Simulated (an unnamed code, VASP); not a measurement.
# CrSbO4 in two plane-wave programs, part 2 of 2

Aim: how closely do two programs agree when they are given the same cell, functional and k mesh? The cell is taken from a series of runs on this material, whose earlier steps may have relaxed, scaled, displaced or heated it; both programs get it as it stands.

VASP 6.6.1 and the unnamed code.

So far: Starting point; the unnamed code: single point, PBE0.

In doubt: where a d or f shell is part filled, a hybrid can land on a higher state (step 2), so the values of those runs are not to be relied on.

## 3. VASP: single point, PBE0

Level of this step: PBE0, spin-polarised from a ferromagnetic start; plane waves and PAW (Sb, Cr_pv, O) (VASP).

The same cell, functional, mesh and smearing now go to VASP, with its own data sets.

Lines of VASP's logs that name or quote its potential files are left out.

The run reads the wave functions of an earlier VASP run, which isn't shown here.

The input, INCAR:

```
SYSTEM = CrSbO4
PREC = Accurate
ENCUT = 520
EDIFF = 1E-06
NELM = 100
ISMEAR = -1
SIGMA = 0.02
LREAL = .FALSE.
ALGO = Normal
LHFCALC = .TRUE.
AEXX = 0.25
GGA = PE
LASPH = .TRUE.
NBANDS = 62
ISPIN = 2
MAGMOM = 0.01 0.01 2.48 2.48 0.01 0.01 0 0 0.01 0.01 0 0
LMAXMIX = 4
PRECFOCK = Fast
LORBIT = 11
LWAVE = .FALSE.
LCHARG = .FALSE.
KPAR = 4
NCORE = 4
ISIF = 2
```

The input, POSCAR:

```
CrSbO4
1.0
    7.9342339800      0.0000000000      0.0000000000
    0.0000000000      3.9671169900      0.0000000000
   -1.9835585000     -1.9835585000      4.8412400900
Sb Cr O
2 2 8
Direct
    0.2500024538      0.5000050347      0.0000100693
    0.7500024538      0.5000050347      0.0000100693
    0.3749995569      0.2499986760      0.4999973520
    0.8749995569      0.2499986760      0.4999973520
    0.1480700366      0.2961403735      0.5922807470
    0.6480700366      0.2961403735      0.5922807470
    0.4779804913      0.4559606320      0.9119212641
    0.9779804913      0.4559606320      0.9119212641
    0.3519299228      0.7038613302      0.4077226603
    0.8519299228      0.7038613302      0.4077226603
    0.2720175386      0.0440339537      0.0880679073
    0.7720175386      0.0440339537      0.0880679073
```

The input, KPOINTS:

```
Automatic mesh
0
Gamma
2 4 4
0 0 0
```

The projector-augmented-wave data sets are Sb, Cr_pv and O (PBE family, release 64).

The run is started by

```sh
mpirun -np 16 vasp_std
```

Numbers of over 12 decimals in the logs are rounded to 6 here.

The program printed:

```text
[banner, memory and clock lines left out]
running   16 mpi-ranks, on    1 nodes
 distrk:  each k-point on    4 cores,    4 groups
 distr:  one band on    4 cores,    1 groups

 POSCAR found type information on POSCAR SbCrO
 POSCAR found :  3 types and      12 ions
 LDA part: xc-table for (Slater+PW92), standard interpolation
|                                                                             |
|           W    W    AA    RRRRR   N    N  II  N    N   GGGG   !!!           |
|           W    W   A  A   R    R  NN   N  II  NN   N  G    G  !!!           |
|           W    W  A    A  R    R  N N  N  II  N N  N  G       !!!           |
|           W WW W  AAAAAA  RRRRR   N  N N  II  N  N N  G  GGG   !            |
|           WW  WW  A    A  R   R   N   NN  II  N   NN  G    G                |
|           W    W  A    A  R    R  N    N  II  N    N   GGGG   !!!           |
|                                                                             |
|     Your reciprocal lattice and k-lattice belong to different lattice       |
|     classes:                                                                |
|                                                                             |
|        The reciprocal lattice is base-centered monoclinic,                  |
|        whereas your k-lattice is body-centered tetragonal.                  |
|                                                                             |
|     Results are often still useful ...                                      |
|                                                                             |

 found WAVECAR, reading the header
 POSCAR, INCAR and KPOINTS ok, starting setup
 FFT: planning ... GRIDC
 FFT: planning ... GRID_SOFT
 FFT: planning ... GRID
 reading WAVECAR
 the WAVECAR file was read successfully
 initial charge from wavefunction
 entering main loop
       N       E                     dE             d eps       ncg     rms          rms(c)
DAV:   1    -0.120803340955E+03   -0.12080E+03   -0.55884E+00  4030   0.137E+01    0.270E+01
DAV:   2    -0.120875979279E+03   -0.72638E-01   -0.75185E-01  4188   0.603E+00    0.191E+01
DAV:   3    -0.120885381155E+03   -0.94019E-02   -0.14042E-01  4230   0.191E+00    0.124E+01
DAV:   4    -0.120881140172E+03    0.42410E-02   -0.18334E-02  3888   0.106E+00    0.747E+00
DAV:   5    -0.120880290902E+03    0.84927E-03   -0.56041E-03  4266   0.449E-01    0.441E+00
DAV:   6    -0.120879918765E+03    0.37214E-03   -0.62047E-04  4008   0.204E-01    0.264E+00
DAV:   7    -0.120879852180E+03    0.66585E-04   -0.20510E-04  4178   0.883E-02    0.158E+00
DAV:   8    -0.120879844131E+03    0.80494E-05   -0.69299E-05  3934   0.528E-02    0.942E-01
DAV:   9    -0.120879849194E+03   -0.50626E-05   -0.22799E-05  4168   0.327E-02    0.561E-01
DAV:  10    -0.120879854526E+03   -0.53322E-05   -0.42059E-06  3854   0.110E-02    0.335E-01
DAV:  11    -0.120879858290E+03   -0.37643E-05   -0.85748E-07  2236   0.700E-03    0.201E-01
DAV:  12    -0.120879860813E+03   -0.25227E-05   -0.76010E-07  1934   0.491E-03    0.121E-01
DAV:  13    -0.120879862376E+03   -0.15632E-05   -0.12236E-07  1934   0.262E-03    0.725E-02
DAV:  14    -0.120879863300E+03   -0.92443E-06   -0.77075E-08  1934   0.170E-03
   1 F= -.12087986E+03 E0= -.12087986E+03  d E =-.204387E-10  mag=     6.0000
```

Parts of OUTCAR (step 3):

```text
ion  position               nearest neighbor table
   1  0.250  0.500  0.000-   9 1.97   5 1.97  11 2.03  11 2.03   8 2.03   7 2.03   3 3.13   3 3.13
                             4 3.13   3 3.13
   2  0.750  0.500  0.000-  10 1.97   6 1.97  12 2.03  12 2.03   7 2.03   8 2.03   4 3.13   4 3.13
                             3 3.13   4 3.13
   3  0.375  0.250  0.500-   7 1.99  11 1.99   9 2.03   9 2.03   6 2.03   5 2.03   1 3.13   1 3.13
                             2 3.13   1 3.13
   4  0.875  0.250  0.500-   8 1.99  12 1.99  10 2.03  10 2.03   5 2.03   6 2.03   2 3.13   2 3.13
                             1 3.13   2 3.13
   5  0.148  0.296  0.592-   1 1.97   4 2.03   3 2.03
   6  0.648  0.296  0.592-   2 1.97   3 2.03   4 2.03
   7  0.478  0.456  0.912-   3 1.99   2 2.03   1 2.03
   8  0.978  0.456  0.912-   4 1.99   1 2.03   2 2.03
   9  0.352  0.704  0.408-   1 1.97   3 2.03   3 2.03
  10  0.852  0.704  0.408-   2 1.97   4 2.03   4 2.03
  11  0.272  0.044  0.088-   3 1.99   1 2.03   1 2.03
  12  0.772  0.044  0.088-   4 1.99   2 2.03   2 2.03

  LATTYP: Found a base centered monoclinic cell.
 ALAT       =    10.4636723825
 B/A-ratio  =     0.3791323777
 C/A-ratio  =     0.7582647554
 COS(beta)  =    -0.3791323787

 Subroutine GETGRP returns: Found  2 space group operations
 (whereof  2 operations were pure point group operations)

The static configuration has the point symmetry C_1h.

 Found     14 irreducible k-points:

   k-points           NKPTS =     14   k-points in BZ     NKDIM =     32   number of bands    NBANDS=     62

   dimension x,y,z NGX =    60 NGY =   30 NGZ =   42
   dimension x,y,z NGXF=   120 NGYF=   60 NGZF=   84

   ENCUT  =  520.0 eV  38.22 Ry    6.18 a.u.  14.75  7.38 10.40*2*pi/ulx,y,z

   NELECT =      82.0000    total number of electrons

 k-points in reciprocal lattice and weights: Automatic mesh
   0.00000000  0.00000000  0.00000000       0.031
   0.50000000  0.00000000 -0.00000000       0.031
   0.00000000  0.25000000 -0.00000000       0.125
   0.50000000  0.25000000 -0.00000000       0.125
   0.00000000  0.50000000 -0.00000000       0.062
   0.50000000  0.50000000 -0.00000000       0.062
   0.00000000  0.00000000  0.25000000       0.062
   0.50000000  0.00000000  0.25000000       0.062
   0.00000000  0.25000000  0.25000000       0.125
[...]
0.00000000  0.00000000  0.50000000       0.031
   0.50000000  0.00000000  0.50000000       0.031

  exchange ACFDT corr.  =         0.00000000  see jH, gK, PRB 81, 115126

 average (electrostatic) potential at core
       1 -85.0489       2 -85.0489       3 -65.4950       4 -65.4950       5 -63.4636
       6 -63.4636       7 -64.0276       8 -64.0276       9 -63.4640      10 -63.4640
      11 -64.0277      12 -64.0277

 E-fermi :   3.2575

 spin component 1
 k-point     1 :       0.0000    0.0000    0.0000
  band No.  band energies     occupation
    ...
     40       1.6494      1.00000
     41       2.5156      1.00000
     42       2.5972      1.00000
     43       2.7345      1.00000
     44       2.7347      1.00000
     45       6.3656      0.00000
     46       7.4098      0.00000
     47       7.5566      0.00000
     48       8.4409      0.00000
     49       8.8175      0.00000
    ...

 k-point     2 :       0.5000    0.0000   -0.0000
  band No.  band energies     occupation
    ...
     40       1.9210      1.00000
     41       1.9729      1.00000
     42       1.9729      1.00000
     43       2.7159      1.00000
     44       2.7159      1.00000
     45       7.1112      0.00000
     46       7.1112      0.00000
     47       8.0916      0.00000
     48       8.0916      0.00000
     49       8.7913      0.00000
    ...

 k-point     3 :       0.0000    0.2500   -0.0000
  band No.  band energies     occupation
    ...
     40       1.9210      1.00000
     41       1.9728      1.00000
     42       2.0966      1.00000
     43       2.6437      1.00000
     44       2.7160      1.00000
     45       7.1112      0.00000
     46       8.0915      0.00000
     47       8.6330      0.00000
     48       8.7914      0.00000
     49       8.8939      0.00000
    ...

 k-point     4 :       0.5000    0.2500   -0.0000
  band No.  band energies     occupation
    ...
     40       1.8825      1.00000
     41       2.0289      1.00000
     42       2.0651      1.00000
     43       2.3167      1.00000
     44       2.3940      1.00000
     45       8.0202      0.00000
     46       8.2089      0.00000
     47       8.5662      0.00000
     48       8.6251      0.00000
     49       8.7350      0.00000
    ...

 k-point     5 :       0.0000    0.5000   -0.0000
  band No.  band energies     occupation
    ...
     40       1.6608      1.00000
     41       2.2314      1.00000
     42       2.5157      1.00000
     43       2.5970      1.00000
     44       2.7608      1.00000
     45       7.5566      0.00000
     46       8.7154      0.00000
     47       8.8176      0.00000
     48       9.0649      0.00000
     49       9.1753      0.00000
    ...

 k-point     6 :       0.5000    0.5000   -0.0000
  band No.  band energies     occupation
    ...
     40       1.6803      1.00000
     41       2.0966      1.00000
     42       2.0966      1.00000
     43       2.6436      1.00000
     44       2.6436      1.00000
     45       8.6328      0.00000
     46       8.6328      0.00000
     47       8.8941      0.00000
     48       8.8941      0.00000
     49       9.4465      0.00000
    ...

  Total       -9.3314475     -9.3289402     -9.7228961     -0.0000000      0.0000000      0.0017557
  in kB      -98.1121890    -98.0858276   -102.2279370     -0.0000000      0.0000001      0.0184592
  external PRESSURE =     -99.4753178 kB  Pullay stress =       0.0000000 kB

  energy-cutoff  :      520.00
  volume of cell :      152.38
      direct lattice vectors                 reciprocal lattice vectors
     7.934233980  0.000000000  0.000000000     0.126036112  0.000000000  0.051639662
     0.000000000  3.967116990  0.000000000     0.000000000  0.252072223  0.103279323
    -1.983558500 -1.983558500  4.841240090     0.000000000  0.000000000  0.206558646

 POSITION                                       TOTAL-FORCE (eV/Angst)
 -----------------------------------------------------------------------------------
      1.98356      1.98356      0.00005         0.000058      0.000000     -0.002082
      5.95067      1.98356      0.00005         0.000058      0.000000     -0.002082
      1.98356     -0.00000      2.42061        -0.000103     -0.000000      0.000553
      5.95068     -0.00000      2.42061        -0.000103     -0.000000      0.000553
     -0.00000     -0.00000      2.86737        -0.000207     -0.000000      0.414812
      3.96712     -0.00000      2.86737        -0.000207     -0.000000      0.414812
      1.98356     -0.00000      4.41483         0.000070     -0.000000      0.151390
      5.95068     -0.00000      4.41483         0.000070     -0.000000      0.151390
      1.98355      1.98356      1.97388         0.000262      0.000000     -0.414295
      5.95067      1.98356      1.97388         0.000262      0.000000     -0.414295
      1.98356     -0.00000      0.42636        -0.000079      0.000000     -0.150377
      5.95068     -0.00000      0.42636        -0.000079      0.000000     -0.150377
 -----------------------------------------------------------------------------------
    total drift:                               -0.000342     -0.000017      0.000003

  FREE ENERGIE OF THE ION-ELECTRON SYSTEM (eV)
  ---------------------------------------------------
  free  energy   TOTEN  =      -120.8798633005 eV

  energy  without entropy=     -120.8798633005  energy(sigma->0) =     -120.87986330

 total charge
# of ion       s       p       d       tot
------------------------------------------
    1        0.922   1.140   0.291   2.352
    2        0.922   1.140   0.291   2.352
    3        0.302   6.322   3.884  10.508
    4        0.302   6.322   3.884  10.508
    5        1.567   3.494   0.000   5.061
    6        1.567   3.494   0.000   5.061
    7        1.565   3.537   0.000   5.103
    8        1.565   3.537   0.000   5.103
    9        1.567   3.494   0.000   5.061
   10        1.567   3.494   0.000   5.061
   11        1.565   3.537   0.000   5.103
   12        1.565   3.537   0.000   5.103
--------------------------------------------------
tot         14.976  43.047   8.349  66.373

 magnetization (x)
# of ion       s       p       d       tot
------------------------------------------
    1        0.011   0.005  -0.000   0.015
    2        0.011   0.005  -0.000   0.015
    3        0.024   0.028   2.822   2.874
    4        0.024   0.028   2.822   2.874
    5       -0.002   0.001   0.000  -0.002
    6       -0.002   0.001   0.000  -0.002
    7       -0.001  -0.000   0.000  -0.001
    8       -0.001  -0.000   0.000  -0.001
    9       -0.002   0.001   0.000  -0.002
   10       -0.002   0.001   0.000  -0.002
   11       -0.001  -0.000   0.000  -0.001
   12       -0.001  -0.000   0.000  -0.001
--------------------------------------------------
tot          0.058   0.067   5.644   5.769

[... 6 further parts left out ...]
```

The run ends at a pressure of -9.95 GPa, with forces up to 0.41 eV/Å.

## 4. Side by side

Known differences besides the potentials themselves: exact exchange at q = 0 is treated differently, which shows on coarse meshes; VASP keeps PBE cores, the unnamed code makes them for the functional; the data sets hold 106 valence electrons in the unnamed code (on its default PAW (the set named soft_2) files) and 82 in VASP; the cutoff is 420 eV in the unnamed code and 520 eV in VASP; VASP takes a coarser grid for exact exchange (PRECFOCK = Fast); site moments are counted in spheres of each program's own size. Total energies have different zeros and are not compared.

Compared:

```csv
quantity,unnamed code,VASP,difference
gap on the k mesh (eV),3.578,3.526,+0.051
total moment (μB),6.00,6.00,0.00
moment on Cr4 (μB),2.48,2.87,-0.39
moment on Cr3 (μB),2.48,2.87,-0.39
```

A gap on the mesh is an upper bound, since the band edges may lie between its points.

## 5. Results

```
difference in gap on the k mesh (single point, PBE0) : 0.051 eV
```

What this shows: The difference in gap on the k mesh is 0.051 eV (single point, PBE0), within the 0.08 eV picked in this series as the mark of a large difference. The data sets hold unlike numbers of valence electrons (106 in the unnamed code and 82 in VASP), so part of the differences may come from the potentials. How closely two codes agree says nothing of how well the functional describes the real material.

[Lines on the potential files, build, host, timing and source positions are cut from VASP's logs without a mark.]

[Logs are printed without paths, hosts, clocks, repeated set-up lines and the standing remarks that a program may print on its own settings, such as how far it seeks lower states.]

[Hosts, paths, dates, database ids (printed as entryN), source tags and the programs' standing remarks are cut or masked in the printed files.]

[VASP runs that did not converge can be left out without a line of their own.]
